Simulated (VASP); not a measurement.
# MgB2C2 (Pnnm) in VASP: notebook

MgB2C2 is run at these levels: LDA; tasks: single point, relaxation of the atoms.

Everything below comes from runs of VASP 6.6.1. Logs are shortened: lines on timing, memory, paths and dates and some standing lists are left out, and cuts for length are marked.

## 1. The cell of the first run

The structure is orthorhombic, space group Pnnm (No. 58). Conventional cell: a = 4.584 Å, b = 7.064 Å, c = 2.745 Å, α = 90.00°, β = 90.00°, γ = 90.00°. Mg (site symmetry 2/m) has 6 C at 2.30 to 2.37 Å and 6 B at 2.40 to 2.42 Å and 2 Mg at 2.75 Å within 3.0 Å. B (site symmetry m) has 3 C at 1.57 to 1.58 Å within 2.1 Å. Within 2.1 Å of C (site symmetry m) lie 3 B at 1.57 to 1.58 Å.

## 2. Single point, LDA

Contents of INCAR:

```
SYSTEM = MgB2C2
PREC = Accurate ; ENCUT = 520
EDIFF = 1E-7 ; ISMEAR = -1
SIGMA = 0.01 ; LREAL = Auto
LASPH = .True. ; NELM = 100
ALGO = Normal ; ISIF = 2
LWAVE = .False. ; LCHARG = .False.
GGA = CA ; NBANDS = 48
```

Contents of KPOINTS:

```
Automatic mesh
0
Gamma
  2 2 2
  0 0 0
```

Contents of POSCAR:

```
MgB2C2
1.0
    0.0000000000      7.0641411600      2.7453553700
    4.5839536300      0.0000000000      2.7453553700
    4.5839536300      7.0641411600      0.0000000000
Mg B C
4 8 8
Direct
    0.2500000000      0.2500000000      0.2500000000
    0.7500000000      0.7500000000      0.7500000000
    0.0000000000      0.0000000000      0.0000000000
    0.5000000000      0.5000000000      0.5000000000
    0.1692982022      0.3307017978      0.5583601385
    0.6692982022      0.8307017978      0.0583601385
    0.3307017978      0.1692982022      0.9416398615
    0.8307017978      0.6692982022      0.4416398615
    0.3083601385      0.6916398615      0.9192982022
    0.8083601385      0.1916398615      0.4192982022
    0.1916398615      0.8083601385      0.5807017978
    0.6916398615      0.3083601385      0.0807017978
    0.4693398728      0.0306601272      0.7483349864
    0.9693398728      0.5306601272      0.2483349864
    0.0306601272      0.4693398728      0.7516650136
    0.5306601272      0.9693398728      0.2516650136
   -0.0016650136      1.0016650136      0.7193398728
    0.4983349864      0.5016650136      0.2193398728
    0.5016650136      0.4983349864      0.7806601272
    1.0016650136     -0.0016650136      0.2806601272
```

Potentials or basis: VASP PAW LDA potentials, release 64 (Mg, B, C).

Started as:

```
> cat potpaw_LDA.64/Mg/POTCAR potpaw_LDA.64/B/POTCAR potpaw_LDA.64/C/POTCAR > POTCAR
> mpirun -np 1 vasp_std > vasp.out
```

OUTCAR:

```text
SYSTEM = MgB2C2
   PREC = Accurate
   ENCUT = 520
   EDIFF = 1E-7
   ISMEAR = -1
   LREAL = Auto
   LASPH = .True.
   NELM = 100
   ISIF = 2
   GGA = CA

 ion  position               nearest neighbor table
   1  0.250  0.250  0.250-  17 2.30  18 2.30  19 2.30  20 2.30  14 2.37  16 2.37   5 2.40   7 2.40
                             9 2.42  11 2.42  10 2.42  12 2.42   2 2.75   2 2.75
   2  0.750  0.750  0.750-  17 2.30  18 2.30  19 2.30  20 2.30  13 2.37  15 2.37   6 2.40   8 2.40
                            10 2.42  12 2.42  11 2.42   9 2.42   1 2.75   1 2.75
   3  0.000  0.000  0.000-  13 2.30  14 2.30  15 2.30  16 2.30  17 2.37  20 2.37   9 2.40  12 2.40
                             6 2.42   7 2.42   5 2.42   8 2.42   4 2.75   4 2.75
   4  0.500  0.500  0.500-  13 2.30  14 2.30  15 2.30  16 2.30  18 2.37  19 2.37  10 2.40  11 2.40
                             5 2.42   8 2.42   7 2.42   6 2.42   3 2.75   3 2.75
   5  0.169  0.331  0.558-  15 1.57  17 1.58  18 1.58   1 2.40   4 2.42   3 2.42
   6  0.669  0.831  0.058-  16 1.57  17 1.58  18 1.58   2 2.40   3 2.42   4 2.42
   7  0.331  0.169  0.942-  13 1.57  19 1.58  20 1.58   1 2.40   3 2.42   4 2.42
   8  0.831  0.669  0.442-  14 1.57  19 1.58  20 1.58   2 2.40   4 2.42   3 2.42
   9  0.308  0.692  0.919-  19 1.57  14 1.58  13 1.58   3 2.40   1 2.42   2 2.42
  10  0.808  0.192  0.419-  20 1.57  14 1.58  13 1.58   4 2.40   2 2.42   1 2.42
[... 8 lines left out ...]
  19  0.502  0.498  0.781-   9 1.57   8 1.58   7 1.58   2 2.30   1 2.30   4 2.37
  20  0.002  0.998  0.281-  10 1.57   8 1.58   7 1.58   2 2.30   1 2.30   3 2.37

  LATTYP: Found a face centered orthorhombic cell.
 ALAT       =     5.4907107400
 B/A-ratio  =     1.6697123003
 C/A-ratio  =     2.5731244986

  Lattice vectors:

 A1 = (   4.5839536300,   7.0641411600,   0.0000000000)
 A2 = (   0.0000000000,   7.0641411600,   2.7453553700)
 A3 = (   4.5839536300,   0.0000000000,   2.7453553700)

Analysis of symmetry for initial positions (statically):
=====================================================================
 Subroutine PRICEL returns following result:

  LATTYP: Found a simple orthorhombic cell.
 ALAT       =     2.7453553700
 B/A-ratio  =     1.6697123003
 C/A-ratio  =     2.5731244986

  Lattice vectors:

 A1 = (   0.0000000000,   0.0000000000,  -2.7453553700)
 A2 = (  -4.5839536300,   0.0000000000,   0.0000000000)
 A3 = (   0.0000000000,   7.0641411600,   0.0000000000)

   2 primitive cells build up your supercell.

 Routine SETGRP: Setting up the symmetry group for a
 face centered orthorhombic supercell.

 Subroutine GETGRP returns: Found  8 space group operations
 (whereof  4 operations were pure point group operations)
 out of a pool of  8 trial point group operations.

The static configuration has the point symmetry C_2h.
 The point group associated with its full space group is D_2h.

Analysis of symmetry for dynamics (positions and initial velocities):
=====================================================================
 Subroutine PRICEL returns following result:

  LATTYP: Found a simple orthorhombic cell.
 ALAT       =     2.7453553700
 B/A-ratio  =     1.6697123003
 C/A-ratio  =     2.5731244986

  Lattice vectors:

 A1 = (   0.0000000000,   0.0000000000,  -2.7453553700)
 A2 = (  -4.5839536300,   0.0000000000,   0.0000000000)
 A3 = (   0.0000000000,   7.0641411600,   0.0000000000)

   2 primitive cells build up your supercell.

 Routine SETGRP: Setting up the symmetry group for a
 face centered orthorhombic supercell.

 Subroutine GETGRP returns: Found  8 space group operations
 (whereof  4 operations were pure point group operations)
 out of a pool of  8 trial point group operations.

The dynamic configuration has the point symmetry C_2h.
 The point group associated with its full space group is D_2h.

 Subroutine INISYM returns: Found  8 space group operations
 (whereof  4 operations are pure point group operations),
 and found     2 'primitive' translations

----------------------------------------------------------------------------------------

                                     Primitive cell

  volume of cell :      88.8993

  direct lattice vectors                    reciprocal lattice vectors
     0.000000000  0.000000000 -2.745355370     0.000000000  0.000000000 -0.364251569
    -4.583953630  0.000000000  0.000000000    -0.218152294  0.000000000  0.000000000
     0.000000000  7.064141160  0.000000000     0.000000000  0.141560025  0.000000000

  length of vectors
     2.745355370  4.583953630  7.064141160     0.364251569  0.218152294  0.141560025

  position of ions in fractional coordinates (direct lattice)
     0.500000000  0.500000000  0.500000000
     0.000000000  0.000000000  0.000000000
     0.500000000  0.110938064  0.727658341
     0.500000000  0.889061936  0.272341659
     1.000000000  0.389061936  0.227658341
     1.000000000  0.610938064  0.772341659
     0.500000000  0.221004886  0.217674859
     0.500000000  0.778995114  0.782325141
     1.000000000  0.278995114  0.717674859
     1.000000000  0.721004886  0.282325141

  ion indices of the primitive-cell ions
   primitive index   ion index
                 1           1
                 2           3
                 3           5
                 4           7
                 5          10
                 6          12
                 7          14
                 8          16
                 9          18
                10          20

----------------------------------------------------------------------------------------

 KPOINTS: Automatic mesh

Automatic generation of k-mesh.
 Grid dimensions read from file:
 generate k-points for:    2    2    2

 Generating k-lattice:

  Cartesian coordinates                     Fractional coordinates (reciprocal lattice)
    -0.054538074  0.035390006  0.091062892     0.500000000  0.000000000  0.000000000
     0.054538074 -0.035390006  0.091062892     0.000000000  0.500000000  0.000000000
     0.054538074  0.035390006 -0.091062892     0.000000000  0.000000000  0.500000000

  Length of vectors
     0.111889697  0.111889697  0.111889697

  Shift w.r.t. Gamma in fractional coordinates (k-lattice)
     0.000000000  0.000000000  0.000000000

 Subroutine IBZKPT returns following result:
 ===========================================

 Found      5 irreducible k-points:

 Following reciprocal coordinates:
            Coordinates               Weight
  0.000000  0.000000  0.000000      1.000000
  0.500000  0.000000  0.000000      4.000000
  0.500000  0.500000  0.000000      1.000000
  0.500000  0.000000  0.500000      1.000000
  0.000000  0.500000  0.500000      1.000000
   k-points           NKPTS =      5   k-points in BZ     NKDIM =      5   number of bands    NBANDS=     48
   number of dos      NEDOS =    301   number of ions     NIONS =     20
   total plane-waves  NPLWV = 143360
   dimension x,y,z NGX =    56 NGY =   40 NGZ =   64
   dimension x,y,z NGXF=   112 NGYF=   80 NGZF=  128
   ions per type =               4   8   8
   NGX,Y,Z   is equivalent  to a cutoff of  12.28, 12.45, 12.63 a.u.
   NGXF,Y,Z  is equivalent  to a cutoff of  24.57, 24.89, 25.27 a.u.
 SYSTEM =  MgB2C2
   PREC   = accura    normal or accurate (medium, high low for compatibility)
   ISTART =      0    job   : 0-new  1-cont  2-samecut
   ICHARG =      2    charge: 1-file 2-atom 10-const
   ISPIN  =      1    spin polarized calculation?
   LNONCOLLINEAR =      F non collinear calculations
   LSORBIT =      F    spin-orbit coupling
   LASPH  =      T    aspherical Exc in radial PAW
   ENCUT  =  520.0 eV  38.22 Ry    6.18 a.u.  14.09  9.93 15.66*2*pi/ulx,y,z
   NELM   =    100;   NELMIN=  2; NELMDL= -5     # of ELM steps
   EDIFF  = 0.1E-06   stopping-criterion for ELM
   LREAL  =      T    real-space projection
   EDIFFG = 0.1E-05   stopping-criterion for IOM
   NSW    =      0    number of steps for IOM
   IBRION =     -1    ionic relax: 0-MD 1-quasi-New 2-CG
   NFREE  =      0    steps in history (QN), initial steepest desc. (CG)
   ISIF   =      2    stress and relaxation
   ISYM   =      2    0-nonsym 1-usesym 2-fastsym
   POTIM  = 0.5000    time-step for ionic-motion
   TEBEG  =    0.0;   TEEND  =   0.0 temperature during run
   PSTRESS=    0.0 pullay stress
   NELECT =      64.0000    total number of electrons
   NUPDOWN=      -1.0000    fix difference up-down
   EMIN   =  10.00;   EMAX   =-10.00  energy-range for DOS
   EFERMI =   0.00;   METHOD = LEGACY
   ISMEAR =    -1;   SIGMA  =   0.01  broadening in eV -4-tet -1-fermi 0-gaus
   EFERMI_NEDOS =   21; number of points for ismear=-14 and -15
   IALGO  =     38    algorithm
   IMIX   =      4    mixing-type and parameters
     AMIX     =   0.40;   BMIX     =  1.00
     AMIX_MAG =   1.60;   BMIX_MAG =  1.00
  volume/ion in A,a.u.               =       8.89        59.99
  Fermi-wavevector in a.u.,A,eV,Ry     =   1.164552  2.200684 18.451958  1.356181
  Thomas-Fermi vector in A             =   2.301088
   LORBIT       =      0    0 simple, 1 ext, 2 COOP (PROOUT), +10 PAW based schemes
   GGA     = CA    functional components
   LHFCALC =     F    Hartree Fock is set to
   AEXX    =    0.0000 exact exchange contribution
   IVDW    =     0    specifies the selected vdW correction
   LEPSILON=     F    determine dielectric tensor
   LRPA    =     F    only Hartree local field effects (RPA)
 non-spin polarized calculation
  energy-cutoff  :      520.00
  volume of cell :      177.80
 maximum number of plane-waves:      4822
   NGX = 29   NGY = 19   NGZ = 31

 number of electron      64.0000000 magnetization

 Free energy of the ion-electron system (eV)
  ---------------------------------------------------
  ext. energy  EPLUGINS =         0.00000000
  ---------------------------------------------------
  free energy    TOTEN  =      -151.76798229 eV

  energy without entropy =     -151.76798229  energy(sigma->0) =     -151.76798229

 E-fermi :   5.2002     XC(G=0): -11.1128

 val. band max:        4.9752633686   @ k =   0.0000   0.0000   0.0000
 cond. band min:       6.4028205170   @ k =   0.0000   0.0000   0.0000
 fundamental gap:      1.4275571484
 Fermi energy:         5.2002429216

 k-point     1 :       0.0000    0.0000    0.0000
  band No.  band energies     occupation
      1     -10.1058      2.00000
      2      -9.4316      2.00000
      3      -6.0677      2.00000
      4      -6.0677      2.00000
      5      -6.0039      2.00000
      6      -5.9717      2.00000
[... 36 lines left out ...]
     43      12.4854      0.00000
     44      12.5730      0.00000

 k-point     2 :       0.5000    0.0000    0.0000
  band No.  band energies     occupation
      1      -8.7968      2.00000
      2      -8.7968      2.00000
      3      -8.3821      2.00000
      4      -8.3821      2.00000
      5      -6.4751      2.00000
      6      -6.4751      2.00000
[... 36 lines left out ...]
     43      12.0245      0.00000
     44      12.0245      0.00000

 k-point     3 :       0.5000    0.5000    0.0000
  band No.  band energies     occupation
      1      -8.6447      2.00000
      2      -8.6447      2.00000
      3      -8.4528      2.00000
      4      -8.4527      2.00000
      5      -6.6547      2.00000
      6      -6.6547      2.00000
[... 36 lines left out ...]
     43      12.1902      0.00000
     44      12.1902      0.00000

 k-point     4 :       0.5000    0.0000    0.5000
  band No.  band energies     occupation
      1      -9.8025      2.00000
      2      -9.8025      2.00000
      3      -6.0710      2.00000
      4      -6.0710      2.00000
      5      -5.9882      2.00000
      6      -5.9882      2.00000
[... 36 lines left out ...]
     43      11.5627      0.00000
     44      11.5627      0.00000

 k-point     5 :       0.0000    0.5000    0.5000
  band No.  band energies     occupation
      1      -8.8203      2.00000
      2      -8.8203      2.00000
      3      -8.2341      2.00000
      4      -8.2341      2.00000
      5      -6.4996      2.00000
      6      -6.4996      2.00000
[... 36 lines left out ...]
     43      12.7695      0.00000
     44      12.7695      0.00000
 [bands above 44 left out]

------------------------ aborting loop because EDIFF is reached ----------------------------------------

  FORCE on cell =-STRESS in cart. coord.  units (eV):
  Direction    XX          YY          ZZ          XY          YZ          ZX
  --------------------------------------------------------------------------------------
  -------------------------------------------------------------------------------------
  Total       -4.6042037     -0.1375829     -0.1921655      0.0000000      0.0000000      0.0000000
  in kB      -41.4893812     -1.2397863     -1.7316410      0.0000000      0.0000000      0.0000000
  external PRESSURE =     -14.8202695 kB  Pullay stress =       0.0000000 kB

 VOLUME and BASIS-vectors are now :
 -----------------------------------------------------------------------------
  energy-cutoff  :      520.00
  volume of cell :      177.80
      direct lattice vectors                 reciprocal lattice vectors
     0.000000000  7.064141160  2.745355370    -0.109076147  0.070780013  0.182125784
     4.583953630  0.000000000  2.745355370     0.109076147 -0.070780013  0.182125784
     4.583953630  7.064141160  0.000000000     0.109076147  0.070780013 -0.182125784

 POSITION                                       TOTAL-FORCE (eV/Angst)
 -----------------------------------------------------------------------------------
      2.29198      3.53207      1.37268         0.000000      0.000000     -0.000000
      6.87593     10.59621      4.11803         0.000000      0.000000      0.000000
      0.00000      0.00000      0.00000         0.000000      0.000000      0.000000
      4.58395      7.06414      2.74536         0.000000      0.000000      0.000000
      4.07542      5.14028      1.37268        -0.001938     -0.005930     -0.000000
      4.07542      5.14028      4.11803        -0.001938     -0.005930     -0.000000
[... 12 lines left out ...]
      5.86285      9.05853      2.74536        -0.005367      0.006962     -0.000000
      5.86285      1.99438      2.74536        -0.005367      0.006962     -0.000000
 -----------------------------------------------------------------------------------
    total drift:                                0.000000      0.000000      0.000000

  FREE ENERGIE OF THE ION-ELECTRON SYSTEM (eV)
  ---------------------------------------------------
  free  energy   TOTEN  =      -151.7679822897 eV

  energy  without entropy=     -151.7679822897  energy(sigma->0) =     -151.76798229
```

It took 2.5 min on 1 thread of AMD EPYC 7R43 (Zen 3), shared host; peak memory 0.26 GiB.

Results:

```
Free energy            : -151.7680 eV
Pressure               : -1.5 GPa
Largest force          : 0.009 eV/Å
Band gap on the k mesh : 1.43 eV
```

Forces on the atoms (eV/Å):
```
Mg   0.000  0.000  0.000
Mg   0.000  0.000  0.000
Mg   0.000  0.000  0.000
Mg   0.000  0.000  0.000
B   -0.002 -0.006  0.000
B   -0.002 -0.006  0.000
B    0.002  0.006  0.000
B    0.002  0.006  0.000
B    0.002 -0.006  0.000
B    0.002 -0.006  0.000
B   -0.002  0.006  0.000
B   -0.002  0.006  0.000
C   -0.005 -0.007  0.000
C   -0.005 -0.007  0.000
C    0.005  0.007  0.000
C    0.005  0.007  0.000
C    0.005 -0.007  0.000
C    0.005 -0.007  0.000
C   -0.005  0.007  0.000
C   -0.005  0.007  0.000
```

Stress tensor (GPa, compression positive):
```
-4.15  0.00  0.00
 0.00 -0.12  0.00
 0.00  0.00 -0.17
```

Caveat: the k points lie up to 0.70 Å⁻¹ apart.

(Part 1 of 2 ends here.)
